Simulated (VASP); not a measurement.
# CdTe (F-43m) in VASP: single point with PBE

Aim: the single point of CdTe with PBE.

Everything below comes from runs of VASP 6.6.1. Logs are shortened: lines on timing, memory, paths and dates and some standing lists are left out, and cuts for length are marked.

### Step 1. The cell of the first run

The structure is cubic, space group F-43m (No. 216). The conventional cell has a = 6.480 Å, b = 6.480 Å, c = 6.480 Å, α = 90.00°, β = 90.00°, γ = 90.00°. Within 3.7 Å of Cd (site symmetry -43m) lie 4 Te at 2.81 Å. Within 3.7 Å of Te (site symmetry -43m) lie 4 Cd at 2.81 Å.

### Step 2. Single point, PBE

File INCAR:

```
PREC = Accurate ; ENCUT = 520
EDIFF = 1E-7 ; ISMEAR = -1
SIGMA = 0.02 ; LREAL = False
LASPH = True ; NELM = 60
ALGO = Normal ; ISIF = 2
LWAVE = False ; LCHARG = False
GGA = PE ; NBANDS = 66
```

File KPOINTS:

```
regular mesh
0
Gamma
  4 4 4
```

File POSCAR:

```
CdTe
1.0
    3.2400000000      3.2400000000      6.4800000000
    6.4800000000     -3.2400000000      3.2400000000
    3.2400000000      6.4800000000     -3.2400000000
Cd Te
6 6
Direct
    0.0000000000      0.0000000000      0.0000000000
    0.1666666667      0.1666666667      0.5000000000
    0.3333333333      0.3333333333      0.0000000000
    0.5000000000      0.5000000000      0.5000000000
    0.6666666667      0.6666666667      0.0000000000
    0.8333333333      0.8333333333      0.5000000000
    0.2916666667      0.0416666667      0.1250000000
    0.4583333333      0.2083333333      0.6250000000
    0.6250000000      0.3750000000      0.1250000000
    0.7916666667      0.5416666667      0.6250000000
    0.9583333333      0.7083333333      0.1250000000
    0.1250000000      0.8750000000      0.6250000000
```

Potentials or basis: VASP PAW PBE potentials, release 64 (Cd, Te).

Started as:

```bash
cat potpaw_PBE.64/Cd/POTCAR potpaw_PBE.64/Te/POTCAR > POTCAR
mpirun -np 1 vasp_std > vasp.out
```

OUTCAR:

```text
PREC = Accurate
   ENCUT = 520
   EDIFF = 1E-7
   ISMEAR = -1
   LREAL = False
   LASPH = True
   NELM = 60
   ISIF = 2
   GGA = PE

 ion  position               nearest neighbor table
   1  0.000  0.000  0.000-   9 2.81  12 2.81  11 2.81   7 2.81
   2  0.167  0.167  0.500-   8 2.81   7 2.81  10 2.81  12 2.81
   3  0.333  0.333  0.000-   7 2.81   8 2.81  11 2.81   9 2.81
   4  0.500  0.500  0.500-   9 2.81  12 2.81   8 2.81  10 2.81
   5  0.667  0.667  0.000-  11 2.81  10 2.81   7 2.81   9 2.81
   6  0.833  0.833  0.500-  10 2.81   8 2.81  11 2.81  12 2.81
   7  0.292  0.042  0.125-   3 2.81   2 2.81   5 2.81   1 2.81
   8  0.458  0.208  0.625-   2 2.81   3 2.81   6 2.81   4 2.81
   9  0.625  0.375  0.125-   1 2.81   4 2.81   5 2.81   3 2.81
  10  0.792  0.542  0.625-   6 2.81   5 2.81   2 2.81   4 2.81
  11  0.958  0.708  0.125-   5 2.81   3 2.81   6 2.81   1 2.81
  12  0.125  0.875  0.625-   1 2.81   4 2.81   2 2.81   6 2.81

  LATTYP: Found a base centered monoclinic cell.
 ALAT       =     7.9363467666
 B/A-ratio  =     1.7320508076
 C/A-ratio  =     1.0000000000
 COS(beta)  =    -0.3333333333

  Lattice vectors:

 A1 = (   6.4800000000,  -3.2400000000,   3.2400000000)
 A2 = (  -3.2400000000,  -3.2400000000,  -6.4800000000)
 A3 = (   3.2400000000,   6.4800000000,  -3.2400000000)

Analysis of symmetry for initial positions (statically):
=====================================================================
 Subroutine PRICEL returns following result:

  LATTYP: Found a face centered cubic cell.
 ALAT       =     6.4799999994

  Lattice vectors:

 A1 = (  -3.2399999994,   3.2400000000,   0.0000000006)
 A2 = (  -3.2399999990,   0.0000000000,   3.2400000010)
 A3 = (   0.0000000013,   3.2400000000,   3.2400000013)

   6 primitive cells build up your supercell.

 Routine SETGRP: Setting up the symmetry group for a
 base centered monoclinic supercell.

 Subroutine GETGRP returns: Found  2 space group operations
 (whereof  2 operations were pure point group operations)
 out of a pool of  4 trial point group operations.

The static configuration has the point symmetry C_1h.

Analysis of symmetry for dynamics (positions and initial velocities):
=====================================================================
 Subroutine PRICEL returns following result:

  LATTYP: Found a face centered cubic cell.
 ALAT       =     6.4799999994

  Lattice vectors:

 A1 = (  -3.2399999994,   3.2400000000,   0.0000000006)
[... 121 lines left out ...]
   PSTRESS=    0.0 pullay stress
   NELECT =     108.0000    total number of electrons
   NUPDOWN=      -1.0000    fix difference up-down
   EMIN   =  10.00;   EMAX   =-10.00  energy-range for DOS
   EFERMI =   0.00;   METHOD = LEGACY
   ISMEAR =    -1;   SIGMA  =   0.02  broadening in eV -4-tet -1-fermi 0-gaus
   EFERMI_NEDOS =   21; number of points for ismear=-14 and -15
   IALGO  =     38    algorithm
   IMIX   =      4    mixing-type and parameters
     AMIX     =   0.40;   BMIX     =  1.00
     AMIX_MAG =   1.60;   BMIX_MAG =  1.00
  volume/ion in A,a.u.               =      34.01       229.53
  Fermi-wavevector in a.u.,A,eV,Ry     =   1.051019  1.986138 15.029559  1.104641
  Thomas-Fermi vector in A             =   2.186046
   LORBIT       =      0    0 simple, 1 ext, 2 COOP (PROOUT), +10 PAW based schemes
   GGA     = PE    functional components
   LHFCALC =     F    Hartree Fock is set to
   AEXX    =    0.0000 exact exchange contribution
   IVDW    =     0    specifies the selected vdW correction
   LEPSILON=     F    determine dielectric tensor
   LRPA    =     F    only Hartree local field effects (RPA)
 non-spin polarized calculation
  energy-cutoff  :      520.00
  volume of cell :      408.15
 maximum number of plane-waves:     11010
   NGX = 29   NGY = 29   NGZ = 29

 number of electron     108.0000001 magnetization

 Free energy of the ion-electron system (eV)
  ---------------------------------------------------
  ext. energy  EPLUGINS =         0.00000000
  ---------------------------------------------------
  free energy    TOTEN  =       -28.64931477 eV

  energy without entropy =      -28.64931477  energy(sigma->0) =      -28.64931477

 E-fermi :   2.7499     XC(G=0):  -8.5864

 val. band max:        2.3510486180   @ k =   0.0000   0.0000   0.0000
 cond. band min:       3.1240080304   @ k =   0.0000   0.0000   0.0000
 fundamental gap:      0.7729594125
 Fermi energy:         2.7499318079

 k-point     1 :       0.0000    0.0000    0.0000
  band No.  band energies     occupation
      1      -8.8247      2.00000
      2      -8.4282      2.00000
      3      -8.3388      2.00000
      4      -8.3388      2.00000
      5      -8.3388      2.00000
      6      -8.3388      2.00000
[... 1645 lines left out ...]
     65       6.8620      0.00000
     66       6.8620      0.00000

------------------------ aborting loop because EDIFF is reached ----------------------------------------

  FORCE on cell =-STRESS in cart. coord.  units (eV):
  Direction    XX          YY          ZZ          XY          YZ          ZX
  --------------------------------------------------------------------------------------
  -------------------------------------------------------------------------------------
  Total        6.9357483      6.9299849      6.9357483     -0.0053707      0.0053707      0.0038659
  in kB       27.2262375     27.2036133     27.2262375     -0.0210827      0.0210827      0.0151757
  external PRESSURE =      27.2186961 kB  Pullay stress =       0.0000000 kB

 VOLUME and BASIS-vectors are now :
 -----------------------------------------------------------------------------
  energy-cutoff  :      520.00
  volume of cell :      408.15
      direct lattice vectors                 reciprocal lattice vectors
     3.240000000  3.240000000  6.480000000    -0.025720165  0.077160494  0.128600823
     6.480000000 -3.240000000  3.240000000     0.128600823 -0.077160494 -0.025720165
     3.240000000  6.480000000 -3.240000000     0.077160494  0.077160494 -0.077160494

 POSITION                                       TOTAL-FORCE (eV/Angst)
 -----------------------------------------------------------------------------------
      0.00000      0.00000      0.00000        -0.000326     -0.000511      0.000326
      3.24000      3.24000      0.00000        -0.000326     -0.000511      0.000326
      3.24000      0.00000      3.24000        -0.000326     -0.000511      0.000326
      6.48000      3.24000      3.24000        -0.000326     -0.000511      0.000326
      6.48000      0.00000      6.48000        -0.000326     -0.000511      0.000326
      9.72000      3.24000      6.48000        -0.000326     -0.000511      0.000326
      1.62000      1.62000      1.62000         0.000326      0.000511     -0.000326
      4.86000      4.86000      1.62000         0.000326      0.000511     -0.000326
      4.86000      1.62000      4.86000         0.000326      0.000511     -0.000326
      8.10000      4.86000      4.86000         0.000326      0.000511     -0.000326
      8.10000      1.62000      8.10000         0.000326      0.000511     -0.000326
      8.10000      1.62000      1.62000         0.000326      0.000511     -0.000326
 -----------------------------------------------------------------------------------
    total drift:                               -0.000044      0.000000      0.000043

  FREE ENERGIE OF THE ION-ELECTRON SYSTEM (eV)
  ---------------------------------------------------
  free  energy   TOTEN  =       -28.6493147724 eV

  energy  without entropy=      -28.6493147723  energy(sigma->0) =      -28.64931477
```

stdout:

```text
POSCAR found type information on POSCAR CdTe
 POSCAR found :  2 types and      12 ions
 scaLAPACK will be used
 LDA part: xc-table for (Slater+PW92), standard interpolation
 POSCAR, INCAR and KPOINTS ok, starting setup
 FFT: planning ... GRIDC
 FFT: planning ... GRID_SOFT
 FFT: planning ... GRID
 WAVECAR not read
 entering main loop
```

Run time: 17 min. Hardware: 1 thread of Intel Xeon Platinum 8259CL at 2.50GHz (Skylake/Cascade Lake), shared host; peak memory 0.78 GiB.

What came out:

- Free energy: -28.6493 eV
- Pressure: 2.7 GPa
- Band gap on the k mesh: 0.77 eV

Caveat: semilocal functionals underestimate gaps, and a narrow one can read as zero; spin-orbit coupling is left out, which moves the levels of the heavy elements.
